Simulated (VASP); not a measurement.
# SiO₂, refit of a machine-learned force field: which settings are enough?

SiO₂, P4_12_12 (no. 92), 24 atoms in the cell. PBEsol, machine-learned force field (refit); PAW potentials Si, O (PBE set). VASP 6.6.1.

Wanted: force error on test frames within 10 %.

Atoms in the training cell: 24; Target temperature (K): 900.

The series start from ML_WTOTEN: 1; ML_RCUT2: 5; ML_AFILT2: 0.002; ML_MRB1: 12; ML_LMAX2: 3; ML_IWEIGHT: 3. Each series keeps the choices made before it, and each single choice may use up half of a tolerance.

## ML_WTOTEN

| ML_WTOTEN | Force error on test frames (meV/Å) | Time for an MD step (ms) |
|---|---|---|
| 1 | 22.49 | 7.0 |
| 0.1 | 22.47 | 6.9 |
| 10 | 22.76 | 6.0 |
| 100 | 22.95 | 6.3 |

Chosen: 0.1, the value with the lowest error.

## ML_RCUT2

| ML_RCUT2 | Force error on test frames (meV/Å) | Time for an MD step (ms) |
|---|---|---|
| 5 | 22.47 | 6.9 |
| 3.5 | 31.14 | 4.6 |
| 4 | 27.54 | 5.0 |
| 6 | 25.81 | 7.8 |
| 7 | 33 | 11 |

Chosen: 5.

## ML_AFILT2

| ML_AFILT2 | Force error on test frames (meV/Å) | Time for an MD step (ms) |
|---|---|---|
| 0.002 | 22.47 | 6.9 |
| 0.0005 | 22.18 | 5.5 |
| 0.01 | 23.87 | 5.8 |
| 0.05 | 27.16 | 6.3 |

Chosen: 0.0005.

## ML_MRB1

| ML_MRB1 | Force error on test frames (meV/Å) | Time for an MD step (ms) |
|---|---|---|
| 4 | 21.67 | 5.5 |
| 6 | 21.98 | 5.5 |
| 8 | 22.13 | 6.2 |
| 12 | 22.18 | 5.5 |
| 16 (reference) | 22.12 | 7.5 |

Chosen: 4, the loosest value from which every tighter one stays within half of the tolerance.

## ML_LMAX2

| ML_LMAX2 | Force error on test frames (meV/Å) | Time for an MD step (ms) |
|---|---|---|
| 1 | 33.14 | 3.4 |
| 2 | 25.25 | 3.3 |
| 3 | 21.67 | 5.5 |
| 4 | 21.94 | 9.8 |
| 6 (reference) | 22.2 | 8.6 |

Chosen: 3.

## ML_IWEIGHT

| ML_IWEIGHT | Force error on test frames (meV/Å) | Time for an MD step (ms) |
|---|---|---|
| 3 | 21.67 | 5.5 |
| 2 | 21.67 | 5.3 |
| 1 | 21.26 | 5.4 |

Chosen: 3; no other choice that stays within half of the tolerance saves 30 % of the time.

## All choices together

| Input | Force error on test frames (meV/Å) | Time for an MD step (ms) |
|---|---|---|
| Bayesian refit, no fast mode (naive) | 28.91 | 384 |
| chosen settings | 21.67 | 5.5 |
| reference settings throughout | 22.73 | 11 |

The tolerance is met.

## The input

INCAR.step1:
```
SYSTEM = SiO2
ML_LMLFF = .True.       
ML_MODE  = refit        
LWAVE    = .False.        ! write WAVECAR
LCHARG   = .False.        ! write CHGCAR
ML_WTOTEN= 0.1          
ML_RCUT2 = 5.0          
ML_AFILT2= 5E-4         
ML_MRB1  = 4            
ML_LMAX2 = 3            
ML_IWEIGHT= 3             
```

INCAR.step2:
```
SYSTEM = SiO2
ML_LMLFF = .True.       
ML_MODE  = run          
LWAVE    = .False.        ! write WAVECAR
LCHARG   = .False.        ! write CHGCAR
IBRION   = 11             ! ionic algorithm
ISIF     = 2              ! what is computed and relaxed
NSW      = 14             ! ionic steps
ISYM     = 0            
ML_IERR  = 1            
ML_OUTPUT_MODE= 1             
```

INCAR.step3:
```
SYSTEM = SiO2
ML_LMLFF = .True.       
ML_MODE  = run          
LWAVE    = .False.        ! write WAVECAR
LCHARG   = .False.        ! write CHGCAR
IBRION   = 0              ! ionic algorithm
NSW      = 300            ! ionic steps
POTIM    = 1.5            ! step
TEBEG    = 900          
TEEND    = 900          
ISYM     = 0            
MDALGO   = 3            
LANGEVIN_GAMMA= 10 10        
ISIF     = 2              ! what is computed and relaxed
RANDOM_SEED= 475703 0 0   
ML_OUTBLOCK= 10           
NBLOCK   = 300          
ML_IERR  = 50            
```

KPOINTS:
```
k-points
0
Gamma
  1 1 1
```

POSCAR.step1:
```
SiO2
1.0
    4.9820000000      4.9820000000      0.0000000000
   -4.9820000000      4.9820000000      0.0000000000
    0.0000000000      0.0000000000      6.9630000000
Si O
8 16
Direct
    0.5000000000      0.7010300000      0.7500000000
    0.0000000000      0.2010300000      0.7500000000
    0.7010300000      0.0000000000      0.5000000000
    0.2010300000      0.5000000000      0.5000000000
    0.5000000000      0.2989700000      0.2500000000
    0.0000000000      0.7989700000      0.2500000000
    0.2989700000      0.0000000000      0.0000000000
    0.7989700000      0.5000000000      0.0000000000
    0.1716800000      0.0682100000      0.8218700000
    0.6716800000      0.5682100000      0.8218700000
    0.4317900000      0.1716800000      0.0718700000
    0.9317900000      0.6716800000      0.0718700000
    0.8283200000      0.9317900000      0.3218700000
    0.3283200000      0.4317900000      0.3218700000
    0.5682100000      0.8283200000      0.5718700000
    0.0682100000      0.3283200000      0.5718700000
    0.4317900000      0.8283200000      0.9281300000
    0.9317900000      0.3283200000      0.9281300000
    0.8283200000      0.0682100000      0.6781300000
    0.3283200000      0.5682100000      0.6781300000
    0.5682100000      0.1716800000      0.4281300000
    0.0682100000      0.6716800000      0.4281300000
    0.1716800000      0.9317900000      0.1781300000
    0.6716800000      0.4317900000      0.1781300000
```

POSCAR.step2:
```
SiO2
1.0
    5.106574000000      5.106574000000      0.000000000000
   -5.106574000000      5.106574000000      0.000000000000
    0.000000000000      0.000000000000      7.137108000000
Si O
8 16
Direct
    0.504345670000      0.598269200000      0.735908140000
   -0.018318060000      0.106904760000      0.788511880000
    0.731865900000     -0.113632620000      0.528880610000
    0.200853970000      0.381722590000      0.491338800000
    0.503430440000      0.140975030000      0.264466060000
   -0.015124780000      0.663333790000      0.251311740000
    0.287725730000     -0.144971960000      0.032057470000
    0.748931730000      0.382360330000      0.008800690000
    0.119200900000     -0.008993040000      0.945821500000
    0.577198370000      0.434061810000      0.869383920000
    0.438721920000     -0.018652750000      0.115880460000
    0.840376860000      0.567675010000      0.097322830000
    0.871932830000      0.834831920000      0.347043150000
    0.315728330000      0.245649610000      0.356607210000
    0.670636680000      0.671508250000      0.611290600000
    0.080454340000      0.233892960000      0.616074860000
    0.386378090000      0.742406080000      0.853561120000
    0.888677390000      0.253822750000      0.913400110000
    0.841080850000     -0.040765060000      0.718781940000
    0.347261040000      0.509035390000      0.600390170000
    0.573737630000      0.004530740000      0.433296080000
    0.026753550000      0.499340940000      0.396094210000
    0.180053340000      0.721167170000      0.170228830000
    0.684089510000      0.279133040000      0.202896490000
```

POSCAR.step3:
```
SiO2
1.0
   10.213147887045     10.213147887045      0.000000000000
  -10.213147887045     10.213147887045      0.000000000000
    0.000000000000      0.000000000000     21.411325392662
Si O
96 192
Direct
    0.250000000000      0.350515000000      0.250000000000
    0.250000000000      0.350515000000      0.583333333300
    0.250000000000      0.350515000000      0.916666666700
    0.250000000000      0.850515000000      0.250000000000
    0.250000000000      0.850515000000      0.583333333300
    0.250000000000      0.850515000000      0.916666666700
    0.750000000000      0.350515000000      0.250000000000
    0.750000000000      0.350515000000      0.583333333300
    0.750000000000      0.350515000000      0.916666666700
    0.750000000000      0.850515000000      0.250000000000
    0.750000000000      0.850515000000      0.583333333300
    0.750000000000      0.850515000000      0.916666666700
    0.000000000000      0.100515000000      0.250000000000
    0.000000000000      0.100515000000      0.583333333300
    0.000000000000      0.100515000000      0.916666666700
    0.000000000000      0.600515000000      0.250000000000
    0.000000000000      0.600515000000      0.583333333300
    0.000000000000      0.600515000000      0.916666666700
    0.500000000000      0.100515000000      0.250000000000
    0.500000000000      0.100515000000      0.583333333300
    0.500000000000      0.100515000000      0.916666666700
    0.500000000000      0.600515000000      0.250000000000
    0.500000000000      0.600515000000      0.583333333300
    0.500000000000      0.600515000000      0.916666666700
    0.350515000000      0.000000000000      0.166666666700
    0.350515000000      0.000000000000      0.500000000000
    0.350515000000      0.000000000000      0.833333333300
    0.350515000000      0.500000000000      0.166666666700
    0.350515000000      0.500000000000      0.500000000000
    0.350515000000      0.500000000000      0.833333333300
    0.850515000000      0.000000000000      0.166666666700
    0.850515000000      0.000000000000      0.500000000000
    0.850515000000      0.000000000000      0.833333333300
    0.850515000000      0.500000000000      0.166666666700
    0.850515000000      0.500000000000      0.500000000000
    0.850515000000      0.500000000000      0.833333333300
    0.100515000000      0.250000000000      0.166666666700
    0.100515000000      0.250000000000      0.500000000000
    0.100515000000      0.250000000000      0.833333333300
    0.100515000000      0.750000000000      0.166666666700
    0.100515000000      0.750000000000      0.500000000000
    0.100515000000      0.750000000000      0.833333333300
    0.600515000000      0.250000000000      0.166666666700
    0.600515000000      0.250000000000      0.500000000000
    0.600515000000      0.250000000000      0.833333333300
    0.600515000000      0.750000000000      0.166666666700
    0.600515000000      0.750000000000      0.500000000000
    0.600515000000      0.750000000000      0.833333333300
    0.250000000000      0.149485000000      0.083333333300
    0.250000000000      0.149485000000      0.416666666700
    0.250000000000      0.149485000000      0.750000000000
    0.250000000000      0.649485000000      0.083333333300
    0.250000000000      0.649485000000      0.416666666700
    0.250000000000      0.649485000000      0.750000000000
    0.750000000000      0.149485000000      0.083333333300
    0.750000000000      0.149485000000      0.416666666700
    0.750000000000      0.149485000000      0.750000000000
    0.750000000000      0.649485000000      0.083333333300
    0.750000000000      0.649485000000      0.416666666700
    0.750000000000      0.649485000000      0.750000000000
    0.000000000000      0.399485000000      0.083333333300
[... 180 lines left out ...]
    0.284105000000      0.085840000000      0.476043333300
    0.284105000000      0.085840000000      0.809376666700
    0.284105000000      0.585840000000      0.142710000000
    0.284105000000      0.585840000000      0.476043333300
    0.284105000000      0.585840000000      0.809376666700
    0.784105000000      0.085840000000      0.142710000000
    0.784105000000      0.085840000000      0.476043333300
    0.784105000000      0.085840000000      0.809376666700
    0.784105000000      0.585840000000      0.142710000000
    0.784105000000      0.585840000000      0.476043333300
    0.784105000000      0.585840000000      0.809376666700
    0.034105000000      0.335840000000      0.142710000000
    0.034105000000      0.335840000000      0.476043333300
    0.034105000000      0.335840000000      0.809376666700
    0.034105000000      0.835840000000      0.142710000000
    0.034105000000      0.835840000000      0.476043333300
    0.034105000000      0.835840000000      0.809376666700
    0.534105000000      0.335840000000      0.142710000000
    0.534105000000      0.335840000000      0.476043333300
    0.534105000000      0.335840000000      0.809376666700
    0.534105000000      0.835840000000      0.142710000000
    0.534105000000      0.835840000000      0.476043333300
    0.534105000000      0.835840000000      0.809376666700
    0.085840000000      0.465895000000      0.059376666700
    0.085840000000      0.465895000000      0.392710000000
    0.085840000000      0.465895000000      0.726043333300
    0.085840000000      0.965895000000      0.059376666700
    0.085840000000      0.965895000000      0.392710000000
    0.085840000000      0.965895000000      0.726043333300
    0.585840000000      0.465895000000      0.059376666700
    0.585840000000      0.465895000000      0.392710000000
    0.585840000000      0.465895000000      0.726043333300
    0.585840000000      0.965895000000      0.059376666700
    0.585840000000      0.965895000000      0.392710000000
    0.585840000000      0.965895000000      0.726043333300
    0.335840000000      0.215895000000      0.059376666700
    0.335840000000      0.215895000000      0.392710000000
    0.335840000000      0.215895000000      0.726043333300
    0.335840000000      0.715895000000      0.059376666700
    0.335840000000      0.715895000000      0.392710000000
    0.335840000000      0.715895000000      0.726043333300
    0.835840000000      0.215895000000      0.059376666700
    0.835840000000      0.215895000000      0.392710000000
    0.835840000000      0.215895000000      0.726043333300
    0.835840000000      0.715895000000      0.059376666700
    0.835840000000      0.715895000000      0.392710000000
    0.835840000000      0.715895000000      0.726043333300
```

1 further input file isn't shown.

Commands (each step's output is kept before the next begins):
```
cat potpaw_PBE.64/Si/POTCAR potpaw_PBE.64/O/POTCAR > POTCAR
cp ../ML_AB.train ML_AB
cp INCAR.step1 INCAR
cp POSCAR.step1 POSCAR
mpirun -np 8 vasp_gam > vasp.out
cp ML_FFN ML_FF
# POSCAR.test: 13 further structures after the one in POSCAR, taken evenly from XDATCAR of a force-field run
cp INCAR.step2 INCAR
cp POSCAR.step2 POSCAR
mpirun -np 8 vasp_gam < POSCAR.test > vasp.out
cp INCAR.step3 INCAR
cp POSCAR.step3 POSCAR
mpirun -np 8 vasp_gam > vasp.out
```

Limits: The settings are judged on half of the 14 test frames, all at one temperature; the other half is kept to check the outcome.

The chosen input took VASP 6.6.1 14 s on 8 cores (Intel Xeon 6975P-C (Granite Rapids)), a shared host.

## An input that fails: no training data in the folder

What the run shows: ERROR: ML_AB is missing, exiting.
